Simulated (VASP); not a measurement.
# ScGa3 (Pm-3m) in VASP: notebook

Runs on ScGa3. Level: r2SCAN. Tasks: single point.

All numbers are computed with VASP 6.6.1; they aren't measurements. Logs are shortened: lines on timing, memory, paths and dates and some standing lists are left out, and cuts for length are marked.

## Step 1: The cell of the first run

It takes space group Pm-3m (No. 221, cubic). Conventional cell: a = 4.095 Å, b = 4.095 Å, c = 4.095 Å, α = 90.00°, β = 90.00°, γ = 90.00°. Within 3.8 Å of Sc (site symmetry m-3m) lie 12 Ga at 2.90 Å. Within 3.8 Å of Ga (site symmetry 4/mmm) lie 4 Sc at 2.90 Å and 8 Ga at 2.90 Å.

## Step 2: Single point, r2SCAN

Contents of POSCAR:

```
ScGa3
1.0
    4.0950000000      0.0000000000      0.0000000000
    0.0000000000      4.0950000000      0.0000000000
    0.0000000000      0.0000000000      4.0950000000
Sc Ga
1 3
Direct
    0.0000000000      0.0000000000      0.0000000000
    0.0000000000      0.5000000000      0.5000000000
    0.5000000000      0.0000000000      0.5000000000
    0.5000000000      0.5000000000      0.0000000000
```

Contents of INCAR.step1:

```
PREC = Accurate
ENCUT = 520
ISMEAR = 1
SIGMA = 0.1
LREAL = F
LASPH = T
NELM = 80
NBANDS = 33
GGA = PE
ALGO = Normal
EDIFF = 1E-4
LWAVE = T
LCHARG = F
```

Contents of INCAR.step2:

```
PREC = Accurate
ENCUT = 520
EDIFF = 1E-7
ISMEAR = 1
SIGMA = 0.1
LREAL = F
LASPH = T
NELM = 80
ALGO = Normal
ISIF = 2
LWAVE = F
LCHARG = F
METAGGA = R2SCAN
LMIXTAU = T
NBANDS = 33
ISTART = 1
```

Contents of KPOINTS:

```
Automatic mesh
0
Gamma
  6 6 6
```

Potentials or basis: VASP PAW PBE potentials, release 64 (Sc_sv, Ga_d).

Started as:

```console
$ cat potpaw_PBE.64/Sc_sv/POTCAR potpaw_PBE.64/Ga_d/POTCAR > POTCAR
$ cp INCAR.step1 INCAR
$ mpirun -np 1 vasp_std > vasp.out
$ cp INCAR.step2 INCAR
$ mpirun -np 1 vasp_std > vasp.out
```

OUTCAR:

```text
PREC = Accurate
   ENCUT = 520
   EDIFF = 1E-7
   ISMEAR = 1
   LREAL = F
   LASPH = T
   NELM = 80
   ISIF = 2
   METAGGA = R2SCAN
   ISTART = 1

 ion  position               nearest neighbor table
   1  0.000  0.000  0.000-   2 2.90   3 2.90   4 2.90   2 2.90   3 2.90   2 2.90   4 2.90   2 2.90
                             3 2.90   4 2.90   3 2.90   4 2.90
   2  0.000  0.500  0.500-   1 2.90   3 2.90   4 2.90   1 2.90   4 2.90   1 2.90   3 2.90   1 2.90
                             3 2.90   4 2.90   4 2.90   3 2.90
   3  0.500  0.000  0.500-   1 2.90   2 2.90   4 2.90   1 2.90   4 2.90   2 2.90   4 2.90   4 2.90
                             1 2.90   2 2.90   1 2.90   2 2.90
   4  0.500  0.500  0.000-   1 2.90   2 2.90   3 2.90   2 2.90   3 2.90   1 2.90   3 2.90   3 2.90
                             1 2.90   2 2.90   2 2.90   1 2.90

  LATTYP: Found a simple cubic cell.
 ALAT       =     4.0950000000

  Lattice vectors:

 A1 = (   4.0950000000,   0.0000000000,   0.0000000000)
 A2 = (   0.0000000000,   4.0950000000,   0.0000000000)
 A3 = (   0.0000000000,   0.0000000000,   4.0950000000)

Analysis of symmetry for initial positions (statically):
=====================================================================
 Subroutine PRICEL returns:
 Original cell was already a primitive cell.

 Routine SETGRP: Setting up the symmetry group for a
 simple cubic supercell.

 Subroutine GETGRP returns: Found 48 space group operations
 (whereof 48 operations were pure point group operations)
 out of a pool of 48 trial point group operations.

The static configuration has the point symmetry O_h .

Analysis of symmetry for dynamics (positions and initial velocities):
=====================================================================
 Subroutine PRICEL returns:
 Original cell was already a primitive cell.

 Routine SETGRP: Setting up the symmetry group for a
 simple cubic supercell.

 Subroutine GETGRP returns: Found 48 space group operations
 (whereof 48 operations were pure point group operations)
 out of a pool of 48 trial point group operations.

The dynamic configuration has the point symmetry O_h .

 Subroutine INISYM returns: Found 48 space group operations
 (whereof 48 operations are pure point group operations),
 and found     1 'primitive' translations

----------------------------------------------------------------------------------------

                                     Primitive cell

  volume of cell :      68.6692

  direct lattice vectors                    reciprocal lattice vectors
     4.095000000  0.000000000  0.000000000     0.244200244  0.000000000  0.000000000
     0.000000000  4.095000000  0.000000000     0.000000000  0.244200244  0.000000000
     0.000000000  0.000000000  4.095000000     0.000000000  0.000000000  0.244200244

  length of vectors
     4.095000000  4.095000000  4.095000000     0.244200244  0.244200244  0.244200244

  position of ions in fractional coordinates (direct lattice)
     0.000000000  0.000000000  0.000000000
     0.000000000  0.500000000  0.500000000
     0.500000000  0.000000000  0.500000000
     0.500000000  0.500000000  0.000000000

  ion indices of the primitive-cell ions
   primitive index   ion index
                 1           1
                 2           2
                 3           3
                 4           4

----------------------------------------------------------------------------------------

 KPOINTS: Automatic mesh

Automatic generation of k-mesh.
 Grid dimensions read from file:
 generate k-points for:    6    6    6

 Generating k-lattice:

  Cartesian coordinates                     Fractional coordinates (reciprocal lattice)
     0.040700041  0.000000000  0.000000000     0.166666667  0.000000000  0.000000000
     0.000000000  0.040700041  0.000000000     0.000000000  0.166666667  0.000000000
     0.000000000  0.000000000  0.040700041     0.000000000  0.000000000  0.166666667

  Length of vectors
     0.040700041  0.040700041  0.040700041

  Shift w.r.t. Gamma in fractional coordinates (k-lattice)
     0.000000000  0.000000000  0.000000000

 Subroutine IBZKPT returns following result:
 ===========================================

 Found     20 irreducible k-points:

 Following reciprocal coordinates:
            Coordinates               Weight
  0.000000  0.000000  0.000000      1.000000
  0.166667  0.000000  0.000000      6.000000
  0.333333  0.000000  0.000000      6.000000
  0.500000  0.000000  0.000000      3.000000
  0.166667  0.166667  0.000000     12.000000
  0.333333  0.166667  0.000000     24.000000
[... 12 lines left out ...]
  0.500000  0.500000  0.333333      6.000000
  0.500000  0.500000  0.500000      1.000000
   k-points           NKPTS =     20   k-points in BZ     NKDIM =     20   number of bands    NBANDS=     33
   number of dos      NEDOS =    301   number of ions     NIONS =      4
   total plane-waves  NPLWV =  27000
   dimension x,y,z NGX =    30 NGY =   30 NGZ =   30
   dimension x,y,z NGXF=    60 NGYF=   60 NGZF=   60
   ions per type =               1   3
   NGX,Y,Z   is equivalent  to a cutoff of  12.18, 12.18, 12.18 a.u.
   NGXF,Y,Z  is equivalent  to a cutoff of  24.36, 24.36, 24.36 a.u.
 SYSTEM =  unknown system
   PREC   = accura    normal or accurate (medium, high low for compatibility)
   ISTART =      1    job   : 0-new  1-cont  2-samecut
   ICHARG =      0    charge: 1-file 2-atom 10-const
   ISPIN  =      1    spin polarized calculation?
   LNONCOLLINEAR =      F non collinear calculations
   LSORBIT =      F    spin-orbit coupling
   LASPH  =      T    aspherical Exc in radial PAW
   ENCUT  =  520.0 eV  38.22 Ry    6.18 a.u.   7.61  7.61  7.61*2*pi/ulx,y,z
   NELM   =     80;   NELMIN=  2; NELMDL=  0     # of ELM steps
   EDIFF  = 0.1E-06   stopping-criterion for ELM
   LREAL  =      F    real-space projection
   EDIFFG = 0.1E-05   stopping-criterion for IOM
   NSW    =      0    number of steps for IOM
   IBRION =     -1    ionic relax: 0-MD 1-quasi-New 2-CG
   NFREE  =      0    steps in history (QN), initial steepest desc. (CG)
   ISIF   =      2    stress and relaxation
   ISYM   =      2    0-nonsym 1-usesym 2-fastsym
   POTIM  = 0.5000    time-step for ionic-motion
   TEBEG  =    0.0;   TEEND  =   0.0 temperature during run
   PSTRESS=    0.0 pullay stress
   NELECT =      50.0000    total number of electrons
   NUPDOWN=      -1.0000    fix difference up-down
   EMIN   =  10.00;   EMAX   =-10.00  energy-range for DOS
   EFERMI =   0.00;   METHOD = LEGACY
   ISMEAR =     1;   SIGMA  =   0.10  broadening in eV -4-tet -1-fermi 0-gaus
   EFERMI_NEDOS =   21; number of points for ismear=-14 and -15
   IALGO  =     38    algorithm
   IMIX   =      4    mixing-type and parameters
     AMIX     =   0.40;   BMIX     =  1.00
     AMIX_MAG =   1.60;   BMIX_MAG =  1.00
  volume/ion in A,a.u.               =      17.17       115.85
  Fermi-wavevector in a.u.,A,eV,Ry     =   1.472802  2.783192 29.513005  2.169145
  Thomas-Fermi vector in A             =   2.587772
   LORBIT       =      0    0 simple, 1 ext, 2 COOP (PROOUT), +10 PAW based schemes
   METAGGA = R2SCAN    functional components
   LHFCALC =     F    Hartree Fock is set to
   AEXX    =    0.0000 exact exchange contribution
   IVDW    =     0    specifies the selected vdW correction
   LEPSILON=     F    determine dielectric tensor
   LRPA    =     F    only Hartree local field effects (RPA)
 non-spin polarized calculation
 Methfessel and Paxton  Order N= 1 SIGMA  =   0.10
  energy-cutoff  :      520.00
  volume of cell :       68.67
 maximum number of plane-waves:      1865
   NGX = 15   NGY = 15   NGZ = 15

 number of electron      50.0000070 magnetization

 Free energy of the ion-electron system (eV)
  ---------------------------------------------------
  ext. energy  EPLUGINS =         0.00000000
  ---------------------------------------------------
  free energy    TOTEN  =       -47.79942091 eV

  energy without entropy =      -47.79971249  energy(sigma->0) =      -47.79951811

 E-fermi :   6.3871     XC(G=0): -12.6133

 val. band max:        6.3658633037   @ k =   0.3333   0.3333   0.0000
 cond. band min:       6.6826232330   @ k =   0.5000   0.3333   0.1667
 fundamental gap:      0.3167599293
 Fermi energy:         6.3870909854

 k-point     1 :       0.0000    0.0000    0.0000
  band No.  band energies     occupation
      1     -45.0936      2.00000
      2     -22.8016      2.00000
      3     -22.8016      2.00000
      4     -22.8016      2.00000
      5      -9.2731      2.00000
      6      -9.2575      2.00000
[... 25 lines left out ...]
     32      11.5882      0.00000
     33      11.5882      0.00000

 k-point     2 :       0.1667    0.0000    0.0000
  band No.  band energies     occupation
      1     -45.0933      2.00000
      2     -22.8102      2.00000
      3     -22.8013      2.00000
      4     -22.8013      2.00000
      5      -9.2503      2.00000
      6      -9.2496      2.00000
[... 25 lines left out ...]
     32      11.8180      0.00000
     33      11.8180      0.00000

 k-point     3 :       0.3333    0.0000    0.0000
  band No.  band energies     occupation
      1     -45.0926      2.00000
      2     -22.8272      2.00000
      3     -22.8005      2.00000
      4     -22.8005      2.00000
      5      -9.2350      2.00000
      6      -9.1930      2.00000
[... 25 lines left out ...]
     32      11.1515      0.00000
     33      11.6220      0.00000

 k-point     4 :       0.5000    0.0000    0.0000
  band No.  band energies     occupation
      1     -45.0923      2.00000
      2     -22.8356      2.00000
      3     -22.8002      2.00000
      4     -22.8002      2.00000
      5      -9.2265      2.00000
      6      -9.1559      2.00000
[... 529 lines left out ...]
     32      11.1770      0.00000
     33      14.0693      0.00000

 k-point    19 :       0.5000    0.5000    0.3333
  band No.  band energies     occupation
      1     -45.0902      2.00000
      2     -22.8261      2.00000
      3     -22.8261      2.00000
      4     -22.8182      2.00000
      5      -9.1650      2.00000
      6      -9.1637      2.00000
[... 25 lines left out ...]
     32      10.2990      0.00000
     33      15.5417      0.00000

 k-point    20 :       0.5000    0.5000    0.5000
  band No.  band energies     occupation
      1     -45.0899      2.00000
      2     -22.8247      2.00000
      3     -22.8247      2.00000
      4     -22.8247      2.00000
      5      -9.1798      2.00000
      6      -9.1798      2.00000
[... 25 lines left out ...]
     32      10.3103      0.00000
     33      17.4374      0.00000

------------------------ aborting loop because EDIFF is reached ----------------------------------------

  FORCE on cell =-STRESS in cart. coord.  units (eV):
  Direction    XX          YY          ZZ          XY          YZ          ZX
  --------------------------------------------------------------------------------------
  -------------------------------------------------------------------------------------
  Total       -0.2561267     -0.2561267     -0.2561267      0.0000000     -0.0000000     -0.0000000
  in kB       -5.9759056     -5.9759056     -5.9759056      0.0000000     -0.0000000     -0.0000000
  external PRESSURE =      -5.9759056 kB  Pullay stress =       0.0000000 kB

 VOLUME and BASIS-vectors are now :
 -----------------------------------------------------------------------------
  energy-cutoff  :      520.00
  volume of cell :       68.67
      direct lattice vectors                 reciprocal lattice vectors
     4.095000000  0.000000000  0.000000000     0.244200244  0.000000000  0.000000000
     0.000000000  4.095000000  0.000000000     0.000000000  0.244200244  0.000000000
     0.000000000  0.000000000  4.095000000     0.000000000  0.000000000  0.244200244

 POSITION                                       TOTAL-FORCE (eV/Angst)
 -----------------------------------------------------------------------------------
      0.00000      0.00000      0.00000         0.000000      0.000000      0.000000
      0.00000      2.04750      2.04750         0.000000      0.000000      0.000000
      2.04750      0.00000      2.04750         0.000000      0.000000      0.000000
      2.04750      2.04750      0.00000         0.000000      0.000000      0.000000
 -----------------------------------------------------------------------------------
    total drift:                                0.000000      0.000000     -0.000000

  FREE ENERGIE OF THE ION-ELECTRON SYSTEM (eV)
  ---------------------------------------------------
  free  energy   TOTEN  =       -47.7994209140 eV

  energy  without entropy=      -47.7997124912  energy(sigma->0) =      -47.79951811
```

It used 220 s of CPU time on 1 thread of AMD EPYC 7R13 Processor (Zen 3) (shared host).

Results:

```yaml
Free_energy: -47.7994 eV
Pressure: -0.6 GPa
Band_gap_on_the_k_mesh: zero (band 25 reaches 6.86 eV, above the bottom of band 26 at 3.03 eV)
```

Levels at points of the mesh, in eV from the Fermi level:
| k point | band 21 | band 22 | band 23 | band 24 | band 25 | band 26 | band 27 | band 28 | band 29 | band 30 |
| --- | --- | --- | --- | --- | --- | --- | --- | --- | --- | --- |
| (0.00, 0.00, 0.00) | -3.23 | -3.23 | -2.17 | -2.17 | -2.17 | 1.89 | 1.89 | 1.89 | 3.45 | 3.85 |
| (0.50, 0.00, 0.00) | -8.52 | -1.78 | -1.78 | -1.22 | -1.13 | 1.45 | 1.45 | 2.01 | 2.16 | 2.74 |
| (0.50, 0.50, 0.00) | -6.85 | -6.85 | -4.64 | -0.45 | -0.45 | 1.60 | 2.05 | 2.54 | 2.55 | 3.45 |
| (0.50, 0.50, 0.50) | -5.89 | -5.89 | -4.71 | -3.36 | -3.36 | -3.36 | 2.65 | 2.80 | 2.80 | 3.92 |

Caveat: the PAW data sets were made with another functional, which shifts forces and pressure a little.

## Step 3: Single point, r2SCAN

POSCAR is that of step 2.

Contents of INCAR.step1:

```
SYSTEM = ScGa3
PREC     = Accurate       ! precision mode
ENCUT    = 520            ! plane-wave cutoff, eV
ISMEAR   = 1              ! smearing method
SIGMA    = 0.1            ! smearing width, eV
LREAL    = .False.        ! projectors in reciprocal space
LASPH    = .True.         ! aspherical terms in the spheres
NELM     = 60             ! most SCF steps
NBANDS   = 33             ! bands
GGA      = PE             ! functional
ALGO     = Normal         ! electronic algorithm
EDIFF    = 1E-4           ! SCF threshold, eV
LWAVE    = .True.         ! write WAVECAR
LCHARG   = .False.        ! write CHGCAR
```

Contents of INCAR.step2:

```
SYSTEM = ScGa3
PREC     = Accurate       ! precision mode
ENCUT    = 520            ! plane-wave cutoff, eV
EDIFF    = 1E-7           ! SCF threshold, eV
ISMEAR   = 1              ! smearing method
SIGMA    = 0.1            ! smearing width, eV
LREAL    = .False.        ! projectors in reciprocal space
LASPH    = .True.         ! aspherical terms in the spheres
NELM     = 60             ! most SCF steps
ALGO     = Normal         ! electronic algorithm
ISIF     = 2              ! what is computed and relaxed
LWAVE    = .False.        ! write WAVECAR
LCHARG   = .False.        ! write CHGCAR
METAGGA  = R2SCAN         ! meta-GGA
LMIXTAU  = .True.       
NBANDS   = 33             ! bands
ISTART   = 1
```

Contents of KPOINTS:

```
Automatic mesh
0
Gamma
  7 7 7
  0 0 0
```

Potentials or basis: VASP PAW PBE potentials, release 64 (Sc_sv, Ga_d).

Started as:

```console
$ cat potpaw_PBE.64/Sc_sv/POTCAR potpaw_PBE.64/Ga_d/POTCAR > POTCAR
$ cp INCAR.step1 INCAR
$ mpirun -np 1 vasp_std > vasp.out
$ cp INCAR.step2 INCAR
$ mpirun -np 1 vasp_std > vasp.out
```

It used 180 s of CPU time on 1 thread of AMD EPYC 7R13 Processor (Zen 3), on a shared host.

The run converged. Its results:

```yaml
Free_energy: -47.7384 eV
Pressure: -1.2 GPa
Band_gap_on_the_k_mesh: zero (band 25 reaches 6.73 eV, above the bottom of band 26 at 3.42 eV)
```

Levels at points of the mesh, in eV from the Fermi level:
```tsv
k point	band 22	band 23	band 24	band 25	band 26	band 27	band 28	band 29
(0.00, 0.00, 0.00)	-3.25	-2.19	-2.19	-2.19	1.89	1.89	1.89	3.43
```

Caveat: the PAW data sets were made with another functional, which shifts forces and pressure a little.
